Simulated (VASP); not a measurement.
# CdPtC6N6 (Fm-3m) in VASP: single point with r2SCAN

Aim: the single point of CdPtC6N6 with r2SCAN.

All numbers are computed with VASP 6.6.1; they aren't measurements. Logs are shortened: lines on timing, memory, paths and dates and some standing lists are left out, and cuts for length are marked.

## 1. Starting point

It takes space group Fm-3m (No. 225, cubic). Conventional cell: a = 10.938 Å, b = 10.938 Å, c = 10.938 Å, α = 90.00°, β = 90.00°, γ = 90.00°. Around Pt (site symmetry m-3m) lie 6 C at 2.03 Å. Cd (site symmetry m-3m) has 6 N at 2.34 Å as nearest neighbours. Around N (site symmetry 4mm) lie 1 C at 1.10 Å. Around C (site symmetry 4mm) lie 1 N at 1.10 Å.

## 2. Single point, r2SCAN

The input, POSCAR:

```
CdPtC6N6
1.0
    0.0000000000      5.4690000000      5.4690000000
    5.4690000000      0.0000000000      5.4690000000
    5.4690000000      5.4690000000      0.0000000000
Pt Cd N C
1 1 6 6
Direct
    0.0000000000      0.0000000000      0.0000000000
    0.5000000000      0.5000000000      0.5000000000
    0.7140000000      0.7140000000      0.2860000000
    0.2860000000      0.2860000000      0.7140000000
    0.2860000000      0.7140000000      0.7140000000
    0.7140000000      0.2860000000      0.2860000000
    0.7140000000      0.2860000000      0.7140000000
    0.2860000000      0.7140000000      0.2860000000
    0.8145000000      0.8145000000      0.1855000000
    0.1855000000      0.1855000000      0.8145000000
    0.1855000000      0.8145000000      0.8145000000
    0.8145000000      0.1855000000      0.1855000000
    0.8145000000      0.1855000000      0.8145000000
    0.1855000000      0.8145000000      0.1855000000
```

The input, INCAR.step1:

```
PREC     = Accurate       # precision mode
ENCUT    = 520            # plane-wave cutoff, eV
ISMEAR   = 0              # smearing method
SIGMA    = 0.1285         # smearing width, eV
LREAL    = False          # projectors in reciprocal space
LASPH    = True           # aspherical terms in the spheres
NELM     = 100            # most SCF steps
NBANDS   = 51             # bands
GGA      = PE             # functional
ALGO     = Normal         # electronic algorithm
EDIFF    = 1E-4           # SCF threshold, eV
LWAVE    = True           # write WAVECAR
LCHARG   = False          # write CHGCAR
```

The input, INCAR.step2:

```
PREC     = Accurate       # precision mode
ENCUT    = 520            # plane-wave cutoff, eV
EDIFF    = 1E-6           # SCF threshold, eV
ISMEAR   = 0              # smearing method
SIGMA    = 0.1285         # smearing width, eV
LREAL    = False          # projectors in reciprocal space
LASPH    = True           # aspherical terms in the spheres
NELM     = 100            # most SCF steps
ALGO     = Normal         # electronic algorithm
ISIF     = 2              # what is computed and relaxed
LWAVE    = False          # write WAVECAR
LCHARG   = False          # write CHGCAR
METAGGA  = R2SCAN         # meta-GGA
LMIXTAU  = True         
NBANDS   = 51             # bands
ISTART   = 1
```

The input, KPOINTS:

```
regular mesh
0
Gamma
  4 4 4
```

Potentials or basis: VASP PAW PBE potentials, release 64 (Pt, Cd, N, C).

Run with:

```sh
cat potpaw_PBE.64/Pt/POTCAR potpaw_PBE.64/Cd/POTCAR potpaw_PBE.64/N/POTCAR potpaw_PBE.64/C/POTCAR > POTCAR
cp INCAR.step1 INCAR
mpirun -np 1 vasp_std > vasp.out
cp INCAR.step2 INCAR
mpirun -np 1 vasp_std > vasp.out
```

OUTCAR:

```text
PREC = Accurate
   ENCUT = 520
   EDIFF = 1E-6
   ISMEAR = 0
   LREAL = False
   LASPH = True
   NELM = 100
   ISIF = 2
   METAGGA = R2SCAN
   ISTART = 1

 ion  position               nearest neighbor table
   1  0.000  0.000  0.000-   9 2.03  10 2.03  11 2.03  12 2.03  13 2.03  14 2.03
   2  0.500  0.500  0.500-   3 2.34   4 2.34   5 2.34   6 2.34   7 2.34   8 2.34
   3  0.714  0.714  0.286-   9 1.10   2 2.34
   4  0.286  0.286  0.714-  10 1.10   2 2.34
   5  0.286  0.714  0.714-  11 1.10   2 2.34
   6  0.714  0.286  0.286-  12 1.10   2 2.34
   7  0.714  0.286  0.714-  13 1.10   2 2.34
   8  0.286  0.714  0.286-  14 1.10   2 2.34
   9  0.815  0.815  0.185-   3 1.10   1 2.03
  10  0.185  0.185  0.815-   4 1.10   1 2.03
  11  0.185  0.815  0.815-   5 1.10   1 2.03
  12  0.815  0.185  0.185-   6 1.10   1 2.03
  13  0.815  0.185  0.815-   7 1.10   1 2.03
  14  0.185  0.815  0.185-   8 1.10   1 2.03

  LATTYP: Found a face centered cubic cell.
 ALAT       =    10.9380000000

  Lattice vectors:

 A1 = (   0.0000000000,   5.4690000000,   5.4690000000)
 A2 = (   5.4690000000,   0.0000000000,   5.4690000000)
 A3 = (   5.4690000000,   5.4690000000,   0.0000000000)

Analysis of symmetry for initial positions (statically):
=====================================================================
 Subroutine PRICEL returns:
 Original cell was already a primitive cell.

 Routine SETGRP: Setting up the symmetry group for a
 face centered cubic supercell.

 Subroutine GETGRP returns: Found 48 space group operations
 (whereof 48 operations were pure point group operations)
 out of a pool of 48 trial point group operations.

The static configuration has the point symmetry O_h .

Analysis of symmetry for dynamics (positions and initial velocities):
=====================================================================
 Subroutine PRICEL returns:
 Original cell was already a primitive cell.

 Routine SETGRP: Setting up the symmetry group for a
 face centered cubic supercell.

 Subroutine GETGRP returns: Found 48 space group operations
 (whereof 48 operations were pure point group operations)
 out of a pool of 48 trial point group operations.

The dynamic configuration has the point symmetry O_h .

 Subroutine INISYM returns: Found 48 space group operations
 (whereof 48 operations are pure point group operations),
 and found     1 'primitive' translations

----------------------------------------------------------------------------------------

                                     Primitive cell

  volume of cell :     327.1552

  direct lattice vectors                    reciprocal lattice vectors
     0.000000000  5.469000000  5.469000000    -0.091424392  0.091424392  0.091424392
     5.469000000  0.000000000  5.469000000     0.091424392 -0.091424392  0.091424392
     5.469000000  5.469000000  0.000000000     0.091424392  0.091424392 -0.091424392

  length of vectors
     7.734333973  7.734333973  7.734333973     0.158351692  0.158351692  0.158351692

  position of ions in fractional coordinates (direct lattice)
     0.000000000  0.000000000  0.000000000
     0.500000000  0.500000000  0.500000000
     0.714000000  0.714000000  0.286000000
     0.286000000  0.286000000  0.714000000
     0.286000000  0.714000000  0.714000000
     0.714000000  0.286000000  0.286000000
     0.714000000  0.286000000  0.714000000
     0.286000000  0.714000000  0.286000000
     0.814500000  0.814500000  0.185500000
     0.185500000  0.185500000  0.814500000
     0.185500000  0.814500000  0.814500000
     0.814500000  0.185500000  0.185500000
     0.814500000  0.185500000  0.814500000
     0.185500000  0.814500000  0.185500000

  ion indices of the primitive-cell ions
   primitive index   ion index
                 1           1
                 2           2
                 3           3
                 4           4
                 5           5
                 6           6
                 7           7
                 8           8
                 9           9
                10          10
                11          11
                12          12
                13          13
                14          14

----------------------------------------------------------------------------------------

 KPOINTS: regular mesh

Automatic generation of k-mesh.
 Grid dimensions read from file:
 generate k-points for:    4    4    4

 Generating k-lattice:

  Cartesian coordinates                     Fractional coordinates (reciprocal lattice)
    -0.022856098  0.022856098  0.022856098     0.250000000  0.000000000  0.000000000
     0.022856098 -0.022856098  0.022856098     0.000000000  0.250000000  0.000000000
     0.022856098  0.022856098 -0.022856098     0.000000000  0.000000000  0.250000000

  Length of vectors
     0.039587923  0.039587923  0.039587923

  Shift w.r.t. Gamma in fractional coordinates (k-lattice)
     0.000000000  0.000000000  0.000000000

 Subroutine IBZKPT returns following result:
 ===========================================

 Found      8 irreducible k-points:

 Following reciprocal coordinates:
            Coordinates               Weight
  0.000000  0.000000  0.000000      1.000000
  0.250000  0.000000  0.000000      8.000000
  0.500000  0.000000  0.000000      4.000000
  0.250000  0.250000  0.000000      6.000000
  0.500000  0.250000  0.000000     24.000000
 -0.250000  0.250000  0.000000     12.000000
  0.500000  0.500000  0.000000      3.000000
 -0.250000  0.500000  0.250000      6.000000
   k-points           NKPTS =      8   k-points in BZ     NKDIM =      8   number of bands    NBANDS=     51
   number of dos      NEDOS =    301   number of ions     NIONS =     14
   total plane-waves  NPLWV = 216000
   dimension x,y,z NGX =    60 NGY =   60 NGZ =   60
   dimension x,y,z NGXF=   120 NGYF=  120 NGZF=  120
   ions per type =               1   1   6   6
   NGX,Y,Z   is equivalent  to a cutoff of  12.90, 12.90, 12.90 a.u.
   NGXF,Y,Z  is equivalent  to a cutoff of  25.79, 25.79, 25.79 a.u.
 SYSTEM =  unknown system
   PREC   = accura    normal or accurate (medium, high low for compatibility)
   ISTART =      1    job   : 0-new  1-cont  2-samecut
   ICHARG =      0    charge: 1-file 2-atom 10-const
   ISPIN  =      1    spin polarized calculation?
   LNONCOLLINEAR =      F non collinear calculations
   LSORBIT =      F    spin-orbit coupling
   LASPH  =      T    aspherical Exc in radial PAW
   ENCUT  =  520.0 eV  38.22 Ry    6.18 a.u.  14.38 14.38 14.38*2*pi/ulx,y,z
   NELM   =    100;   NELMIN=  2; NELMDL=  0     # of ELM steps
   EDIFF  = 0.1E-05   stopping-criterion for ELM
   LREAL  =      F    real-space projection
   EDIFFG = 0.1E-04   stopping-criterion for IOM
   NSW    =      0    number of steps for IOM
   IBRION =     -1    ionic relax: 0-MD 1-quasi-New 2-CG
   NFREE  =      0    steps in history (QN), initial steepest desc. (CG)
   ISIF   =      2    stress and relaxation
   ISYM   =      2    0-nonsym 1-usesym 2-fastsym
   POTIM  = 0.5000    time-step for ionic-motion
   TEBEG  =    0.0;   TEEND  =   0.0 temperature during run
   PSTRESS=    0.0 pullay stress
   NELECT =      76.0000    total number of electrons
   NUPDOWN=      -1.0000    fix difference up-down
   EMIN   =  10.00;   EMAX   =-10.00  energy-range for DOS
   EFERMI =   0.00;   METHOD = LEGACY
   ISMEAR =     0;   SIGMA  =   0.13  broadening in eV -4-tet -1-fermi 0-gaus
   EFERMI_NEDOS =   21; number of points for ismear=-14 and -15
   IALGO  =     38    algorithm
   IMIX   =      4    mixing-type and parameters
     AMIX     =   0.40;   BMIX     =  1.00
     AMIX_MAG =   1.60;   BMIX_MAG =  1.00
  volume/ion in A,a.u.               =      23.37       157.70
  Fermi-wavevector in a.u.,A,eV,Ry     =   1.006379  1.901780 13.779955  1.012798
  Thomas-Fermi vector in A             =   2.139117
   LORBIT       =      0    0 simple, 1 ext, 2 COOP (PROOUT), +10 PAW based schemes
   METAGGA = R2SCAN    functional components
   LHFCALC =     F    Hartree Fock is set to
   AEXX    =    0.0000 exact exchange contribution
   IVDW    =     0    specifies the selected vdW correction
   LEPSILON=     F    determine dielectric tensor
   LRPA    =     F    only Hartree local field effects (RPA)
 non-spin polarized calculation
 Gauss-broadening in eV      SIGMA  =   0.13
  energy-cutoff  :      520.00
  volume of cell :      327.16
 maximum number of plane-waves:      8836
 NGX is ok and might be reduce to    60
   NGX = 29   NGY = 29   NGZ = 29

 number of electron      76.0000003 magnetization

 Free energy of the ion-electron system (eV)
  ---------------------------------------------------
  ext. energy  EPLUGINS =         0.00000000
  ---------------------------------------------------
  free energy    TOTEN  =      -180.12896101 eV

  energy without entropy =     -180.12896101  energy(sigma->0) =     -180.12896101

 E-fermi :  -3.9789     XC(G=0):  -6.6371

 val. band max:       -4.6293450168   @ k =   0.5000   0.0000   0.0000
 cond. band min:       1.1677733916   @ k =   0.5000   0.5000   0.0000
 fundamental gap:      5.7971184084
 Fermi energy:        -3.9788662945

 k-point     1 :       0.0000    0.0000    0.0000
  band No.  band energies     occupation
      1     -21.3063      2.00000
      2     -21.1737      2.00000
      3     -21.1737      2.00000
      4     -21.1737      2.00000
      5     -21.1476      2.00000
      6     -21.1476      2.00000
[... 42 lines left out ...]
     49       4.1028      0.00000
     50       4.1028      0.00000
[... 369 lines left out ...]
     49       4.0756      0.00000
     50       4.5868      0.00000
 [bands above 50 left out]

------------------------ aborting loop because EDIFF is reached ----------------------------------------

  FORCE on cell =-STRESS in cart. coord.  units (eV):
  Direction    XX          YY          ZZ          XY          YZ          ZX
  --------------------------------------------------------------------------------------
  -------------------------------------------------------------------------------------
  Total       16.7481276     16.7481276     16.7481276     -0.0000000     -0.0000000     -0.0000000
  in kB       82.0206255     82.0206255     82.0206255     -0.0000000     -0.0000000     -0.0000000
  external PRESSURE =      82.0206255 kB  Pullay stress =       0.0000000 kB

 VOLUME and BASIS-vectors are now :
 -----------------------------------------------------------------------------
  energy-cutoff  :      520.00
  volume of cell :      327.16
      direct lattice vectors                 reciprocal lattice vectors
     0.000000000  5.469000000  5.469000000    -0.091424392  0.091424392  0.091424392
     5.469000000  0.000000000  5.469000000     0.091424392 -0.091424392  0.091424392
     5.469000000  5.469000000  0.000000000     0.091424392  0.091424392 -0.091424392

 POSITION                                       TOTAL-FORCE (eV/Angst)
 -----------------------------------------------------------------------------------
      0.00000      0.00000      0.00000         0.000000     -0.000000      0.000000
      5.46900      5.46900      5.46900         0.000000     -0.000000      0.000000
      5.46900      5.46900      7.80973         0.000000     -0.000000     -8.573735
      5.46900      5.46900      3.12827         0.000000     -0.000000      8.573735
      7.80973      5.46900      5.46900        -8.573735     -0.000000      0.000000
      3.12827      5.46900      5.46900         8.573735     -0.000000      0.000000
      5.46900      7.80973      5.46900         0.000000     -8.573735      0.000000
      5.46900      3.12827      5.46900         0.000000      8.573735      0.000000
      5.46900      5.46900      8.90900         0.000000     -0.000000      8.951934
      5.46900      5.46900      2.02900         0.000000     -0.000000     -8.951934
      8.90900      5.46900      5.46900         8.951934     -0.000000      0.000000
      2.02900      5.46900      5.46900        -8.951934     -0.000000      0.000000
      5.46900      8.90900      5.46900         0.000000      8.951934      0.000000
      5.46900      2.02900      5.46900         0.000000     -8.951934      0.000000
 -----------------------------------------------------------------------------------
    total drift:                               -0.000000     -0.000000      0.000000

  FREE ENERGIE OF THE ION-ELECTRON SYSTEM (eV)
  ---------------------------------------------------
  free  energy   TOTEN  =      -180.1289610069 eV

  energy  without entropy=     -180.1289610069  energy(sigma->0) =     -180.12896101
```

It took 11 min on 1 thread of Intel Xeon Platinum 8488C (Sapphire Rapids), shared host; peak memory 0.62 GiB.

Results:

```yaml
Free_energy: -180.1290 eV
Pressure: 8.2 GPa
Largest_force: 8.952 eV/Å
Band_gap_on_the_k_mesh: 5.80 eV, indirect (least direct gap 5.97 eV)
```

Forces in eV/Å, atoms in the order of the input:
```
Pt   0.000  0.000  0.000
Cd   0.000  0.000  0.000
N    0.000  0.000 -8.574
N    0.000  0.000  8.574
N   -8.574  0.000  0.000
N    8.574  0.000  0.000
N    0.000 -8.574  0.000
N    0.000  8.574  0.000
C    0.000  0.000  8.952
C    0.000  0.000 -8.952
C    8.952  0.000  0.000
C   -8.952  0.000  0.000
C    0.000  8.952  0.000
C    0.000 -8.952  0.000
```

Levels at points of the mesh, in eV from the valence-band top:
| k point | band 35 | band 36 | band 37 | band 38 | band 39 | band 40 | band 41 | band 42 |
| --- | --- | --- | --- | --- | --- | --- | --- | --- |
| (0.00, 0.00, 0.00) | -0.58 | -0.58 | -0.56 | -0.56 | 6.05 | 6.05 | 7.71 | 7.71 |
| (0.50, 0.00, 0.00) | -0.48 | -0.48 | 0.00 | 0.00 | 5.97 | 5.97 | 7.62 | 7.95 |
| (0.50, 0.50, 0.00) | -0.56 | -0.43 | -0.34 | -0.34 | 5.80 | 6.08 | 7.63 | 8.02 |

Caveat: the standard files for N, O and F lose accuracy on very short bonds; the PAW data sets were made with another functional, which shifts forces and pressure a little; spin-orbit coupling is left out, which moves the levels of the heavy elements. A k mesh can miss the band edges.
